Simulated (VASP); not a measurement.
## Input and output of a VASP PBE single-point calculation on YSF (strained database structure)

INCAR

```
ISIF = 2
NBANDS = 33
EDIFF = 1E-7
IBRION = -1
SIGMA = 0.02
GGA = PE
LREAL = .FALSE.
LWAVE = .FALSE.
LASPH = .TRUE.
NELM = 120
PREC = Accurate
LELF = .TRUE.
NSW = 0
ENCUT = 520
LCHARG = .TRUE.
ISMEAR = -1
```

KPOINTS

```
KPOINTS created by Atomic Simulation Environment
0
Gamma
8 8 4
0 0 0
```

KPOINTS_OPT

```
special points
6
Reciprocal
0.0000000000 0.0000000000 0.0000000000 1
0.0000000000 0.5000000000 0.0000000000 1
0.5000000000 0.5000000000 0.0000000000 1
0.0000000000 0.0000000000 0.5000000000 1
0.0000000000 0.5000000000 0.5000000000 1
0.5000000000 0.5000000000 0.5000000000 1
```

POSCAR

```
Y  S  F
 1.0000000000000000
     3.7926103220999998    0.0000000000000000    0.0000000000000000
     0.0000000000000000    3.7926103220999998    0.0000000000000000
     0.0000000000000000    0.0000000000000000    6.7969834376999998
 Y   S   F
   2   2   2
Cartesian
  0.0000000000000000  1.8963051610500004  1.5439299303664946
  1.8963051610500004  0.0000000000000000  5.2530535073335045
  0.0000000000000000  1.8963051610500004  4.3911607249659372
  1.8963051610500004 -0.0000000000000000  2.4058227127340621
 -0.0000000000000000 -0.0000000000000000  0.0000000000000000
  1.8963051610500004  1.8963051610500004  0.0000000000000000
```

VASP ran with the recommended PBE PAW datasets (48 valence electrons in the cell).

Command

```
mpirun -np 1 vasp_std
```

OSZICAR

```
N       E                     dE             d eps       ncg     rms          rms(c)
DAV:   1     0.287110774462E+03    0.28711E+03   -0.24065E+04  2970   0.141E+03
DAV:   2    -0.263430263022E+02   -0.31345E+03   -0.29931E+03  3739   0.335E+02
DAV:   3    -0.459239821639E+02   -0.19581E+02   -0.19464E+02  4330   0.714E+01
DAV:   4    -0.469235709446E+02   -0.99959E+00   -0.99758E+00  4504   0.124E+01
DAV:   5    -0.469374225247E+02   -0.13852E-01   -0.13851E-01  3922   0.164E+00    0.347E+01
DAV:   6    -0.429149980062E+02    0.40224E+01   -0.11121E+01  3399   0.171E+01    0.286E+01
DAV:   7    -0.427684043846E+02    0.14659E+00   -0.26844E+00  4686   0.697E+00    0.173E+01
DAV:   8    -0.427720506065E+02   -0.36462E-02   -0.24301E-01  3642   0.270E+00    0.309E+00
DAV:   9    -0.427658713664E+02    0.61792E-02   -0.29189E-02  3681   0.962E-01    0.671E-01
DAV:  10    -0.427659567609E+02   -0.85395E-04   -0.34289E-03  4170   0.407E-01    0.142E-01
DAV:  11    -0.427659569319E+02   -0.17096E-06   -0.63498E-04  3850   0.132E-01    0.575E-02
DAV:  12    -0.427659602991E+02   -0.33672E-05   -0.42948E-05  4310   0.345E-02    0.295E-02
DAV:  13    -0.427659641802E+02   -0.38812E-05   -0.92442E-06  4233   0.199E-02    0.137E-02
DAV:  14    -0.427659638649E+02    0.31536E-06   -0.11155E-06  3868   0.593E-03    0.761E-03
DAV:  15    -0.427659635955E+02    0.26943E-06   -0.46969E-07  3565   0.419E-03    0.153E-03
DAV:  16    -0.427659634784E+02    0.11706E-06   -0.40755E-08  2360   0.121E-03    0.606E-04
DAV:  17    -0.427659634907E+02   -0.12284E-07   -0.14667E-08  2178   0.666E-04
   1 F= -.42765963E+02 E0= -.42765963E+02  d E =-.160452E-11
       N       E                     dE             ncg
DAV:   1     0.317400026894E+04   -0.76248E+04      396
DAV:   2     0.136219086721E+04   -0.18118E+04      484
DAV:   3     0.122819912621E+04   -0.13399E+03      576
DAV:   4     0.122076704482E+04   -0.74321E+01      598
DAV:   5     0.122062289111E+04   -0.14415E+00      535
DAV:   6     0.122062018945E+04   -0.27017E-02      568
DAV:   7     0.122062010072E+04   -0.88733E-04      567
DAV:   8     0.122062009706E+04   -0.36598E-05      544
DAV:   9     0.122062009690E+04   -0.16232E-06      359
DAV:  10     0.122062009689E+04   -0.90367E-08      360
```

From OUTCAR

```
k-points           NKPTS =     45   k-points in BZ     NKDIM =     45   number of bands    NBANDS=     33

   NELECT =      48.0000    total number of electrons

   dimension x,y,z NGX =    28 NGY =   28 NGZ =   54
   dimension x,y,z NGXF=    56 NGYF=   56 NGZF=  108

  energy-cutoff  :      520.00
  volume of cell :       97.77
      direct lattice vectors                 reciprocal lattice vectors
     3.792610322  0.000000000  0.000000000     0.263670642  0.000000000  0.000000000
     0.000000000  3.792610322  0.000000000     0.000000000  0.263670642  0.000000000
     0.000000000  0.000000000  6.796983438     0.000000000  0.000000000  0.147124090

 k-points in reciprocal lattice and weights: KPOINTS created by Atomic Simulation Env
   0.00000000  0.00000000  0.00000000       0.004
   0.12500000  0.00000000  0.00000000       0.016
   0.25000000  0.00000000  0.00000000       0.016
   0.37500000  0.00000000  0.00000000       0.016
   0.50000000  0.00000000  0.00000000       0.008
   0.12500000  0.12500000  0.00000000       0.016
   0.25000000  0.12500000  0.00000000       0.031
   0.37500000  0.12500000  0.00000000       0.031
   ...

 E-fermi :   4.7526

 k-point     1 :       0.0000    0.0000    0.0000
  band No.  band energies     occupation
      1     -37.7199      2.00000
      2     -37.7032      2.00000
      3     -20.2639      2.00000
      4     -19.2119      2.00000
      5     -17.6434      2.00000
      6     -17.6327      2.00000
      7     -17.6327      2.00000
      8     -17.5851      2.00000
      9     -17.5851      2.00000
     10     -17.1815      2.00000
     11      -7.6931      2.00000
     12      -6.8011      2.00000
     13      -1.9506      2.00000
     14      -1.9506      2.00000
     15      -1.5461      2.00000
     16      -1.4061      2.00000
     17      -0.2001      2.00000
     18      -0.2001      2.00000
     19       1.4137      2.00000
     20       2.6502      2.00000
     21       2.6502      2.00000
     22       4.0766      2.00000
     23       4.2991      2.00000
     24       4.2991      2.00000
     25       5.6633      0.00000
     26       7.4113      0.00000
     27       7.9759      0.00000
     28       8.1270      0.00000
     29       8.4715      0.00000
     30       8.6568      0.00000
     31       9.6331      0.00000
     32       9.6331      0.00000
     33       9.9456      0.00000

 k-point     2 :       0.1250    0.0000    0.0000
  band No.  band energies     occupation
      1     -37.7173      2.00000
      2     -37.7018      2.00000
      3     -20.2402      2.00000
      4     -19.2849      2.00000
      5     -17.6446      2.00000
      6     -17.6354      2.00000
      7     -17.6272      2.00000
      8     -17.6078      2.00000
      9     -17.5832      2.00000
     10     -17.1612      2.00000
     11      -7.6090      2.00000
     12      -6.7410      2.00000
     13      -1.9238      2.00000
     14      -1.8972      2.00000
     15      -1.5776      2.00000
     16      -1.3995      2.00000
     17      -0.2883      2.00000
     18      -0.2791      2.00000
     19       1.5345      2.00000
     20       2.2992      2.00000
     21       2.6081      2.00000
     22       3.7912      2.00000
     23       4.0239      2.00000
     24       4.1356      2.00000
     25       6.1449      0.00000
     26       7.6448      0.00000
     27       8.1793      0.00000
     28       8.2932      0.00000
     29       8.4320      0.00000
     30       8.4630      0.00000
     31       9.6829      0.00000
     32       9.7425      0.00000
     33       9.8546      0.00000

 k-point     3 :       0.2500    0.0000    0.0000
  band No.  band energies     occupation
      1     -37.7107      2.00000
      2     -37.6989      2.00000
      3     -20.1703      2.00000
      4     -19.4680      2.00000
      5     -17.7208      2.00000
      6     -17.6546      2.00000
      7     -17.6133      2.00000
      8     -17.5795      2.00000
      9     -17.5417      2.00000
     10     -17.1522      2.00000
     11      -7.3750      2.00000
     12      -6.6202      2.00000
     13      -1.8612      2.00000
     14      -1.7424      2.00000
     15      -1.6136      2.00000
     16      -1.4162      2.00000
     17      -0.5271      2.00000
     18      -0.4861      2.00000
     19       1.7697      2.00000
     20       1.8088      2.00000
     21       2.5278      2.00000
     22       2.8998      2.00000
     23       3.4781      2.00000
     24       4.0726      2.00000
     25       7.2648      0.00000
     26       7.7968      0.00000
     27       8.2812      0.00000
     28       8.4524      0.00000
     29       8.7228      0.00000
     30       8.8179      0.00000
     31       8.8475      0.00000
     32      10.0618      0.00000
     33      10.0628      0.00000

 k-point     4 :       0.3750    0.0000    0.0000
  band No.  band energies     occupation
      1     -37.7032      2.00000
      2     -37.6968      2.00000
      3     -20.0553      2.00000
      4     -19.6899      2.00000
      5     -17.7649      2.00000
      6     -17.6978      2.00000
      7     -17.5967      2.00000
      8     -17.5784      2.00000
      9     -17.4309      2.00000
     10     -17.2017      2.00000
     11      -7.0502      2.00000
     12      -6.5845      2.00000
     13      -1.8232      2.00000
     14      -1.5236      2.00000
     15      -1.5008      2.00000
     16      -1.4615      2.00000
     17      -0.8521      2.00000
     18      -0.7819      2.00000
     19       1.4492      2.00000
     20       1.7102      2.00000
     21       2.5120      2.00000
     22       2.7159      2.00000
     23       2.9805      2.00000
     24       3.7567      2.00000
     25       7.8502      0.00000
     26       8.2069      0.00000
     27       8.5755      0.00000
     28       8.6360      0.00000
     29       8.6403      0.00000
     30       9.0440      0.00000
     31       9.2685      0.00000
     32       9.8575      0.00000
     33      10.4337      0.00000

 k-point     5 :       0.5000    0.0000    0.0000
  band No.  band energies     occupation
      1     -37.6981      2.00000
      2     -37.6981      2.00000
      3     -19.8940      2.00000
      4     -19.8940      2.00000
      5     -17.7488      2.00000
      6     -17.7488      2.00000
      7     -17.5838      2.00000
      8     -17.5838      2.00000
      9     -17.3049      2.00000
     10     -17.3049      2.00000
     11      -6.7429      2.00000
     12      -6.7429      2.00000
     13      -1.7029      2.00000
     14      -1.7029      2.00000
     15      -1.1936      2.00000
     16      -1.1936      2.00000
     17      -1.1395      2.00000
     18      -1.1395      2.00000
     19       1.4185      2.00000
     20       1.4185      2.00000
     21       2.6505      2.00000
     22       2.6505      2.00000
     23       3.2286      2.00000
     24       3.2286      2.00000
     25       8.0166      0.00000
     26       8.0166      0.00000
     27       8.9132      0.00000
     28       8.9132      0.00000
     29       8.9412      0.00000
     30       8.9412      0.00000
     31       9.6493      0.00000
     32       9.6493      0.00000
     33      10.7447      0.00000

 k-point     6 :       0.1250    0.1250    0.0000
  band No.  band energies     occupation
      1     -37.7147      2.00000
      2     -37.7005      2.00000
      3     -20.2185      2.00000
      4     -19.3481      2.00000
      5     -17.6706      2.00000
      6     -17.6500      2.00000
      7     -17.6394      2.00000
      8     -17.6119      2.00000
      9     -17.5474      2.00000
     10     -17.1443      2.00000
     11      -7.5342      2.00000
     12      -6.6949      2.00000
     13      -2.0266      2.00000
     14      -1.7027      2.00000
     15      -1.6050      2.00000
     16      -1.3855      2.00000
     17      -0.5442      2.00000
     18      -0.1688      2.00000
     19       1.6248      2.00000
     20       2.1633      2.00000
     21       2.4424      2.00000
     22       3.2478      2.00000
     23       4.0295      2.00000
     24       4.1319      2.00000
     25       6.5184      0.00000
     26       7.9664      0.00000
     27       8.1999      0.00000
     28       8.2212      0.00000
     29       8.5377      0.00000
     30       8.5584      0.00000
     31       9.7527      0.00000
     32       9.8329      0.00000
     33       9.9061      0.00000

 ...

  Total        0.2490112      0.2490112      0.9749990      0.0000000     -0.0000000      0.0000000
  in kB        4.0807206      4.0807206     15.9779881      0.0000000     -0.0000000      0.0000000
  external PRESSURE =       8.0464764 kB  Pullay stress =       0.0000000 kB

 POSITION                                       TOTAL-FORCE (eV/Angst)
 -----------------------------------------------------------------------------------
      0.00000      1.89631      1.54393         0.000000      0.000000      0.170842
      1.89631      0.00000      5.25305         0.000000      0.000000     -0.170842
      0.00000      1.89631      4.39116         0.000000     -0.000000     -0.134126
      1.89631      0.00000      2.40582         0.000000     -0.000000      0.134126
      0.00000      0.00000      0.00000         0.000000      0.000000     -0.000000
      1.89631      1.89631      0.00000        -0.000000     -0.000000     -0.000000
 -----------------------------------------------------------------------------------
    total drift:                                0.000000      0.000000     -0.000000

  FREE ENERGIE OF THE ION-ELECTRON SYSTEM (eV)
  ---------------------------------------------------
  free  energy   TOTEN  =       -42.7659634907 eV

  energy  without entropy=      -42.7659634907  energy(sigma->0) =      -42.76596349
```

```
gap between bands v and c : 1.36 eV
least direct gap          : 1.36 eV
pressure                  : 0.8 GPa
largest force             : 0.17 eV/Å
```

Band v is the last that the valence electrons fill when counted band by band, and c is the next.

The run took about 2.6 min on one core of a shared host (Intel Xeon Platinum 8488C) and held 0.33 GiB at most.
